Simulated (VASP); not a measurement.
# BiO: equation of state with PBEsol

The system is BiO.

```
Bi O
1.0
     1.97892    1.14253    3.07829
    -1.97892    1.14253    3.07829
     0.00000   -2.28505    3.07829
Bi O
1 1
Direct
  0.00763 0.00763 0.00763
  0.26737 0.26737 0.26737
```

The cell comes from a database or a generator and needn't be the stable form of this composition.

| Item | Value |
| --- | --- |
| Program | VASP 6.6.1 |
| Task | equation of state |
| Functional | PBEsol |
| Potentials or basis | VASP PAW PBE potentials, release 64 (Bi_d, O) |
| Cutoff | 520 eV |
| k mesh | 8 × 8 × 8 |
| Occupations | fermi-dirac, width 0.05 eV |
| Spin | no spin polarisation |

```yaml
Equilibrium_volume: 20.91 Å³/atom
Bulk_modulus_at_fixed_shape_and_positions: 87 GPa
Pressure_derivative_of_the_bulk_modulus: "4.5 (rough: it moves with the points fitted)"
```

Energy against volume, from the lowest point:
| volume (Å³/atom) | energy (meV/atom) |
| --- | --- |
| 20.045 | 10.42 |
| 20.462 | 2.64 |
| 20.880 | 0.00 |
| 21.297 | 1.91 |
| 21.715 | 7.95 |

All runs of the series together: 100 s on 1 thread of AMD EPYC 9R45 96-Core Processor (Zen 5) (shared host).

Caveat: the cell was scaled at fixed shape and fractional positions, which overstates the stiffness of a crystal with free parameters, most of all of layers and chains; the PAW data sets were made with another functional, which shifts forces and pressure a little.
